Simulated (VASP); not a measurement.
# BaC (Cmcm) in VASP: notebook

One crystal, BaC, is run at these levels: PBE; tasks: single point.

All numbers are computed with VASP 6.6.1; they aren't measurements. Logs are shortened: lines on timing, memory, paths and dates and some standing lists are left out, and cuts for length are marked.

### 1 The cell of the first run

It takes space group Cmcm (No. 63, orthorhombic). Conventional cell: a = 4.570 Å, b = 10.761 Å, c = 3.577 Å, α = 90.00°, β = 90.00°, γ = 90.00°. Ba (site symmetry m2m) has 7 C at 3.02 to 3.23 Å as nearest neighbours. C (site symmetry m2m) has 2 C at 2.21 Å as nearest neighbours.

### 2 Single point, PBE (Si replaced by C, lengths x 0.936, strained and moved within the space group)

Contents of INCAR:

```
PREC = Accurate
ENCUT = 520
EDIFF = 1E-6
ISMEAR = 0
SIGMA = 0.1
LREAL = F
LASPH = T
NELM = 100
ALGO = Normal
ISIF = 2
LWAVE = F
LCHARG = F
GGA = PE
NBANDS = 22
```

Contents of KPOINTS:

```
Automatic mesh
0
Gamma
  10 10 12
```

Contents of POSCAR:

```
BaC
1.0
    2.2849077620     -5.3802565981      0.0000000000
    2.2849077620      5.3802565981      0.0000000000
    0.0000000000      0.0000000000      3.5765013195
Ba C
2 2
Direct
    0.1392764207      0.8607235793      0.2500000000
    0.8607235793      0.1392764207      0.7500000000
    0.4396467115      0.5603532885      0.2500000000
    0.5603532885      0.4396467115      0.7500000000
```

Potentials or basis: VASP PAW PBE potentials, release 64 (Ba_sv, C).

Run with:

```bash
cat potpaw_PBE.64/Ba_sv/POTCAR potpaw_PBE.64/C/POTCAR > POTCAR
mpirun -np 1 vasp_std > vasp.out
```

OUTCAR:

```text
PREC = Accurate
   ENCUT = 520
   EDIFF = 1E-6
   ISMEAR = 0
   LREAL = F
   LASPH = T
   NELM = 100
   ISIF = 2
   GGA = PE

 ion  position               nearest neighbor table
   1  0.139  0.861  0.250-   4 3.02   4 3.02   4 3.02   4 3.02   3 3.14   3 3.14   3 3.23   2 3.49
                             2 3.49   2 3.75   2 3.75   2 3.75   2 3.75
   2  0.861  0.139  0.750-   3 3.02   3 3.02   3 3.02   3 3.02   4 3.14   4 3.14   4 3.23   1 3.49
                             1 3.49   1 3.75   1 3.75   1 3.75   1 3.75
   3  0.440  0.560  0.250-   2 3.02   2 3.02   2 3.02   2 3.02   1 3.14   1 3.14   1 3.23
   4  0.560  0.440  0.750-   1 3.02   1 3.02   1 3.02   1 3.02   2 3.14   2 3.14   2 3.23

  LATTYP: Found a base centered orthorhombic cell.
 ALAT       =     4.5698155240
 B/A-ratio  =     2.3546931249
 C/A-ratio  =     0.7826358199

  Lattice vectors:

 A1 = (   2.2849077620,  -5.3802565981,   0.0000000000)
 A2 = (   2.2849077620,   5.3802565981,   0.0000000000)
 A3 = (   0.0000000000,   0.0000000000,   3.5765013195)

Analysis of symmetry for initial positions (statically):
=====================================================================
 Subroutine PRICEL returns:
 Original cell was already a primitive cell.

 Routine SETGRP: Setting up the symmetry group for a
 base centered orthorhombic supercell.

 Subroutine GETGRP returns: Found  8 space group operations
 (whereof  4 operations were pure point group operations)
 out of a pool of  8 trial point group operations.

The static configuration has the point symmetry C_2h.
 The point group associated with its full space group is D_2h.

Analysis of symmetry for dynamics (positions and initial velocities):
=====================================================================
 Subroutine PRICEL returns:
 Original cell was already a primitive cell.

 Routine SETGRP: Setting up the symmetry group for a
 base centered orthorhombic supercell.

 Subroutine GETGRP returns: Found  8 space group operations
 (whereof  4 operations were pure point group operations)
 out of a pool of  8 trial point group operations.

The dynamic configuration has the point symmetry C_2h.
 The point group associated with its full space group is D_2h.

 Subroutine INISYM returns: Found  8 space group operations
 (whereof  4 operations are pure point group operations),
 and found     1 'primitive' translations

----------------------------------------------------------------------------------------

                                     Primitive cell

  volume of cell :      87.9347

  direct lattice vectors                    reciprocal lattice vectors
     2.284907762 -5.380256598  0.000000000     0.218827214 -0.092932371  0.000000000
     2.284907762  5.380256598  0.000000000     0.218827214  0.092932371  0.000000000
     0.000000000  0.000000000  3.576501320     0.000000000  0.000000000  0.279602861

  length of vectors
     5.845336991  5.845336991  3.576501320     0.237743086  0.237743086  0.279602861

  position of ions in fractional coordinates (direct lattice)
     0.139276421  0.860723579  0.250000000
     0.860723579  0.139276421  0.750000000
     0.439646712  0.560353288  0.250000000
     0.560353288  0.439646712  0.750000000

  ion indices of the primitive-cell ions
   primitive index   ion index
                 1           1
                 2           2
                 3           3
                 4           4

----------------------------------------------------------------------------------------

 KPOINTS: Automatic mesh

Automatic generation of k-mesh.
 Grid dimensions read from file:
 generate k-points for:   10   10   12

 Generating k-lattice:

  Cartesian coordinates                     Fractional coordinates (reciprocal lattice)
     0.021882721 -0.009293237  0.000000000     0.100000000  0.000000000  0.000000000
     0.021882721  0.009293237  0.000000000     0.000000000  0.100000000  0.000000000
     0.000000000  0.000000000  0.023300238     0.000000000  0.000000000  0.083333333

  Length of vectors
     0.023774309  0.023774309  0.023300238

  Shift w.r.t. Gamma in fractional coordinates (k-lattice)
     0.000000000  0.000000000  0.000000000

 Subroutine IBZKPT returns following result:
 ===========================================

 Found    217 irreducible k-points:

 Following reciprocal coordinates:
            Coordinates               Weight
  0.000000  0.000000  0.000000      1.000000
  0.100000  0.000000  0.000000      4.000000
  0.200000  0.000000  0.000000      4.000000
  0.300000  0.000000  0.000000      4.000000
  0.400000  0.000000  0.000000      4.000000
  0.500000 -0.000000  0.000000      2.000000
[... 16 lines left out ...]
  0.300000  0.300000  0.000000      2.000000
  0.400000  0.300000  0.000000      4.000000
 [... further k-points ...]
   k-points           NKPTS =    217   k-points in BZ     NKDIM =    217   number of bands    NBANDS=     22
   number of dos      NEDOS =    301   number of ions     NIONS =      4
   total plane-waves  NPLWV =  64512
   dimension x,y,z NGX =    48 NGY =   48 NGZ =   28
   dimension x,y,z NGXF=    96 NGYF=   96 NGZF=   56
   ions per type =               2   2
   NGX,Y,Z   is equivalent  to a cutoff of  13.65, 13.65, 13.02 a.u.
   NGXF,Y,Z  is equivalent  to a cutoff of  27.30, 27.30, 26.03 a.u.
 SYSTEM =  unknown system
   PREC   = accura    normal or accurate (medium, high low for compatibility)
   ISTART =      0    job   : 0-new  1-cont  2-samecut
   ICHARG =      2    charge: 1-file 2-atom 10-const
   ISPIN  =      1    spin polarized calculation?
   LNONCOLLINEAR =      F non collinear calculations
   LSORBIT =      F    spin-orbit coupling
   LASPH  =      T    aspherical Exc in radial PAW
   ENCUT  =  520.0 eV  38.22 Ry    6.18 a.u.  10.87 10.87  6.65*2*pi/ulx,y,z
   NELM   =    100;   NELMIN=  2; NELMDL= -5     # of ELM steps
   EDIFF  = 0.1E-05   stopping-criterion for ELM
   LREAL  =      F    real-space projection
   EDIFFG = 0.1E-04   stopping-criterion for IOM
   NSW    =      0    number of steps for IOM
   IBRION =     -1    ionic relax: 0-MD 1-quasi-New 2-CG
   NFREE  =      0    steps in history (QN), initial steepest desc. (CG)
   ISIF   =      2    stress and relaxation
   ISYM   =      2    0-nonsym 1-usesym 2-fastsym
   POTIM  = 0.5000    time-step for ionic-motion
   TEBEG  =    0.0;   TEEND  =   0.0 temperature during run
   PSTRESS=    0.0 pullay stress
   NELECT =      28.0000    total number of electrons
   NUPDOWN=      -1.0000    fix difference up-down
   EMIN   =  10.00;   EMAX   =-10.00  energy-range for DOS
   EFERMI =   0.00;   METHOD = LEGACY
   ISMEAR =     0;   SIGMA  =   0.10  broadening in eV -4-tet -1-fermi 0-gaus
   EFERMI_NEDOS =   21; number of points for ismear=-14 and -15
   IALGO  =     38    algorithm
   IMIX   =      4    mixing-type and parameters
     AMIX     =   0.40;   BMIX     =  1.00
     AMIX_MAG =   1.60;   BMIX_MAG =  1.00
  volume/ion in A,a.u.               =      21.98       148.35
  Fermi-wavevector in a.u.,A,eV,Ry     =   1.117912  2.112547 17.003562  1.249727
  Thomas-Fermi vector in A             =   2.254538
   LORBIT       =      0    0 simple, 1 ext, 2 COOP (PROOUT), +10 PAW based schemes
   GGA     = PE    functional components
   LHFCALC =     F    Hartree Fock is set to
   AEXX    =    0.0000 exact exchange contribution
   IVDW    =     0    specifies the selected vdW correction
   LEPSILON=     F    determine dielectric tensor
   LRPA    =     F    only Hartree local field effects (RPA)
 non-spin polarized calculation
 Gauss-broadening in eV      SIGMA  =   0.10
  energy-cutoff  :      520.00
  volume of cell :       87.93
 maximum number of plane-waves:      2396
 NGX is ok and might be reduce to    48
   NGX = 21   NGY = 21   NGZ = 13

 number of electron      27.9999999 magnetization

 Free energy of the ion-electron system (eV)
  ---------------------------------------------------
  ext. energy  EPLUGINS =         0.00000000
  ---------------------------------------------------
  free energy    TOTEN  =       -17.42166454 eV

  energy without entropy =      -17.41699002  energy(sigma->0) =      -17.41932728

 E-fermi :   4.1398     XC(G=0):  -9.8630

 val. band max:        4.1368534233   @ k =  -0.2000   0.2000   0.3333
 cond. band min:       4.1750653816   @ k =  -0.3000   0.1000   0.0000
 fundamental gap:      0.0382119583
 Fermi energy:         4.1398265957

 k-point     1 :       0.0000    0.0000    0.0000
  band No.  band energies     occupation
      1     -24.2573      2.00000
      2     -23.8074      2.00000
      3     -10.4773      2.00000
      4      -9.3859      2.00000
      5      -9.0339      2.00000
      6      -8.9027      2.00000
[... 14 lines left out ...]
     21       7.6178      0.00000
     22       8.3780      0.00000

 k-point     2 :       0.1000    0.0000    0.0000
  band No.  band energies     occupation
      1     -24.2479      2.00000
      2     -23.8147      2.00000
      3     -10.4529      2.00000
      4      -9.4535      2.00000
      5      -9.1400      2.00000
      6      -8.8887      2.00000
[... 14 lines left out ...]
     21       7.6977      0.00000
     22       8.2999      0.00000

 k-point     3 :       0.2000    0.0000    0.0000
  band No.  band energies     occupation
      1     -24.2218      2.00000
      2     -23.8357      2.00000
      3     -10.3976      2.00000
      4      -9.6803      2.00000
      5      -9.2735      2.00000
      6      -8.8499      2.00000
[... 14 lines left out ...]
     21       7.8057      0.00000
     22       8.2526      0.00000
[... 476 lines left out ...]
 k-point    23 :       0.3000    0.3000    0.0000
  band No.  band energies     occupation
      1     -24.0996      2.00000
      2     -23.9491      2.00000
      3     -10.5731      2.00000
      4      -9.6267      2.00000
      5      -9.5194      2.00000
      6      -8.6713      2.00000
[... 14 lines left out ...]
     21       7.9307      0.00000
     22       7.9952      0.00000

 k-point    24 :       0.4000    0.3000    0.0000
  band No.  band energies     occupation
      1     -24.0804      2.00000
      2     -23.9769      2.00000
      3     -10.4951      2.00000
      4      -9.6170      2.00000
      5      -9.3499      2.00000
      6      -8.6467      2.00000
[... 14 lines left out ...]
     21       8.0645      0.00000
     22       8.4452      0.00000

 [... further k-points ...]
[... 5 lines left out ...]
  --------------------------------------------------------------------------------------
  -------------------------------------------------------------------------------------
  Total       -4.5007769     -1.7945831     -1.1359941      0.0000000      0.0000000      0.0000000
  in kB      -82.0045637    -32.6974675    -20.6979152      0.0000000      0.0000000      0.0000000
  external PRESSURE =     -45.1333155 kB  Pullay stress =       0.0000000 kB

 VOLUME and BASIS-vectors are now :
 -----------------------------------------------------------------------------
  energy-cutoff  :      520.00
  volume of cell :       87.93
      direct lattice vectors                 reciprocal lattice vectors
     2.284907762 -5.380256598  0.000000000     0.218827214 -0.092932371  0.000000000
     2.284907762  5.380256598  0.000000000     0.218827214  0.092932371  0.000000000
     0.000000000  0.000000000  3.576501320     0.000000000  0.000000000  0.279602861

 POSITION                                       TOTAL-FORCE (eV/Angst)
 -----------------------------------------------------------------------------------
      2.28491      3.88157      0.89413         0.000000      0.246825      0.000000
      2.28491     -3.88157      2.68238         0.000000     -0.246825     -0.000000
      2.28491      0.64943      0.89413         0.000000     -1.582578      0.000000
      2.28491     -0.64943      2.68238         0.000000      1.582578     -0.000000
 -----------------------------------------------------------------------------------
    total drift:                                0.000000      0.000000      0.000000

  FREE ENERGIE OF THE ION-ELECTRON SYSTEM (eV)
  ---------------------------------------------------
  free  energy   TOTEN  =       -17.4216645437 eV

  energy  without entropy=      -17.4169900191  energy(sigma->0) =      -17.41932728
```

Run time: 3.6 min. Hardware: 1 thread of Intel Xeon 6975P-C (Granite Rapids), shared host; peak memory 0.5 GiB.

What came out:

```yaml
Free_energy: -17.4217 eV
Pressure: -4.5 GPa
Largest_force: 1.583 eV/Å
Band_gap_on_the_k_mesh: none (metal or under the smearing width)
```

Forces in eV/Å, atoms in the order of the input:
```
Ba   0.000  0.247  0.000
Ba   0.000 -0.247  0.000
C    0.000 -1.583  0.000
C    0.000  1.583  0.000
```

Levels at points of the mesh, in eV from the Fermi level:
```tsv
k point	band 11	band 12	band 13	band 14	band 15	band 16	band 17	band 18
(0.00, 0.00, 0.00)	-1.93	-1.60	-1.37	-0.76	0.85	1.14	1.65	2.91
(0.50, 0.00, 0.00)	-2.46	-2.05	-1.50	-1.14	0.88	1.24	1.95	2.69
(0.50, 0.50, 0.00)	-2.03	-1.79	-1.72	-0.34	-0.25	1.09	1.16	2.57
(0.00, 0.00, 0.50)	-2.58	-2.58	-2.20	-2.20	0.44	0.44	3.67	3.67
(0.50, 0.00, 0.50)	-2.49	-2.49	-1.01	-1.01	1.12	1.12	2.84	2.84
(0.50, 0.50, 0.50)	-2.71	-2.71	-1.70	-1.70	0.72	0.72	1.52	1.52
```

Caveat: forces of over 1 eV/Å show positions far from the minimum, so gaps and moduli don't describe the material at rest. Spin-orbit coupling is left out, which matters for the levels of Ba.

### 3 Single point, PBE (Si replaced by C, lengths x 0.936, strained and moved within the space group)

Contents of INCAR:

```
PREC = Accurate ; ENCUT = 520
EDIFF = 1E-7 ; ISMEAR = 0
SIGMA = 0.01 ; LREAL = False
LASPH = True ; NELM = 100
ALGO = Normal ; ISIF = 2
LWAVE = False ; LCHARG = False
GGA = PE ; NBANDS = 22
```

Contents of KPOINTS:

```
Automatic mesh
0
Gamma
  8 8 10
```

Contents of POSCAR:

```
BaC
1.0
    2.3278702163     -5.3953645673      0.0000000000
    2.3278702163      5.3953645673      0.0000000000
    0.0000000000      0.0000000000      3.8049278417
Ba C
2 2
Direct
    0.1130066045      0.8869933955      0.2500000000
    0.8869933955      0.1130066045      0.7500000000
    0.4343126805      0.5656873195      0.2500000000
    0.5656873195      0.4343126805      0.7500000000
```

Potentials or basis: VASP PAW PBE potentials, release 64 (Ba_sv, C).

Run with:

```bash
cat potpaw_PBE.64/Ba_sv/POTCAR potpaw_PBE.64/C/POTCAR > POTCAR
mpirun -np 1 vasp_std > vasp.out
```

Wall time 2.7 min (1 thread of Intel Xeon 6975P-C (Granite Rapids), shared host); peak memory 0.39 GiB.

The run converged. Its results:

```
Free energy            : -16.6660 eV
Pressure               : -2.3 GPa
Largest force          : 1.967 eV/Å
Band gap on the k mesh : none (metal or under the smearing width)
```

Forces in eV/Å, atoms in the order of the input:
```
Ba   0.000 -1.967  0.000
Ba   0.000  1.967  0.000
C    0.000 -1.270  0.000
C    0.000  1.270  0.000
```

Stress tensor (GPa, compression positive):
```
-9.59  0.00  0.00
 0.00  1.95  0.00
 0.00  0.00  0.79
```

Levels at points of the mesh, in eV from the Fermi level:
```
           k point  band 12  band 13  band 14  band 15  band 16  band 17
(0.00, 0.00, 0.00)    -1.20    -1.16    -0.23     0.43     0.67     2.19
(0.50, 0.00, 0.00)    -1.89    -1.80    -1.28     0.72     1.76     1.85
(0.50, 0.50, 0.00)    -1.18    -0.79    -0.79     0.75     0.84     0.96
(0.00, 0.00, 0.50)    -2.09    -1.98    -1.98     0.97     0.97     3.62
(0.50, 0.00, 0.50)    -1.67    -0.13    -0.13     0.82     0.82     3.05
(0.50, 0.50, 0.50)    -2.41    -1.62    -1.62     0.98     0.98     2.53
```

Caveat: forces of over 1 eV/Å show positions far from the minimum, so gaps and moduli don't describe the material at rest. Spin-orbit coupling is left out, which matters for the levels of Ba.
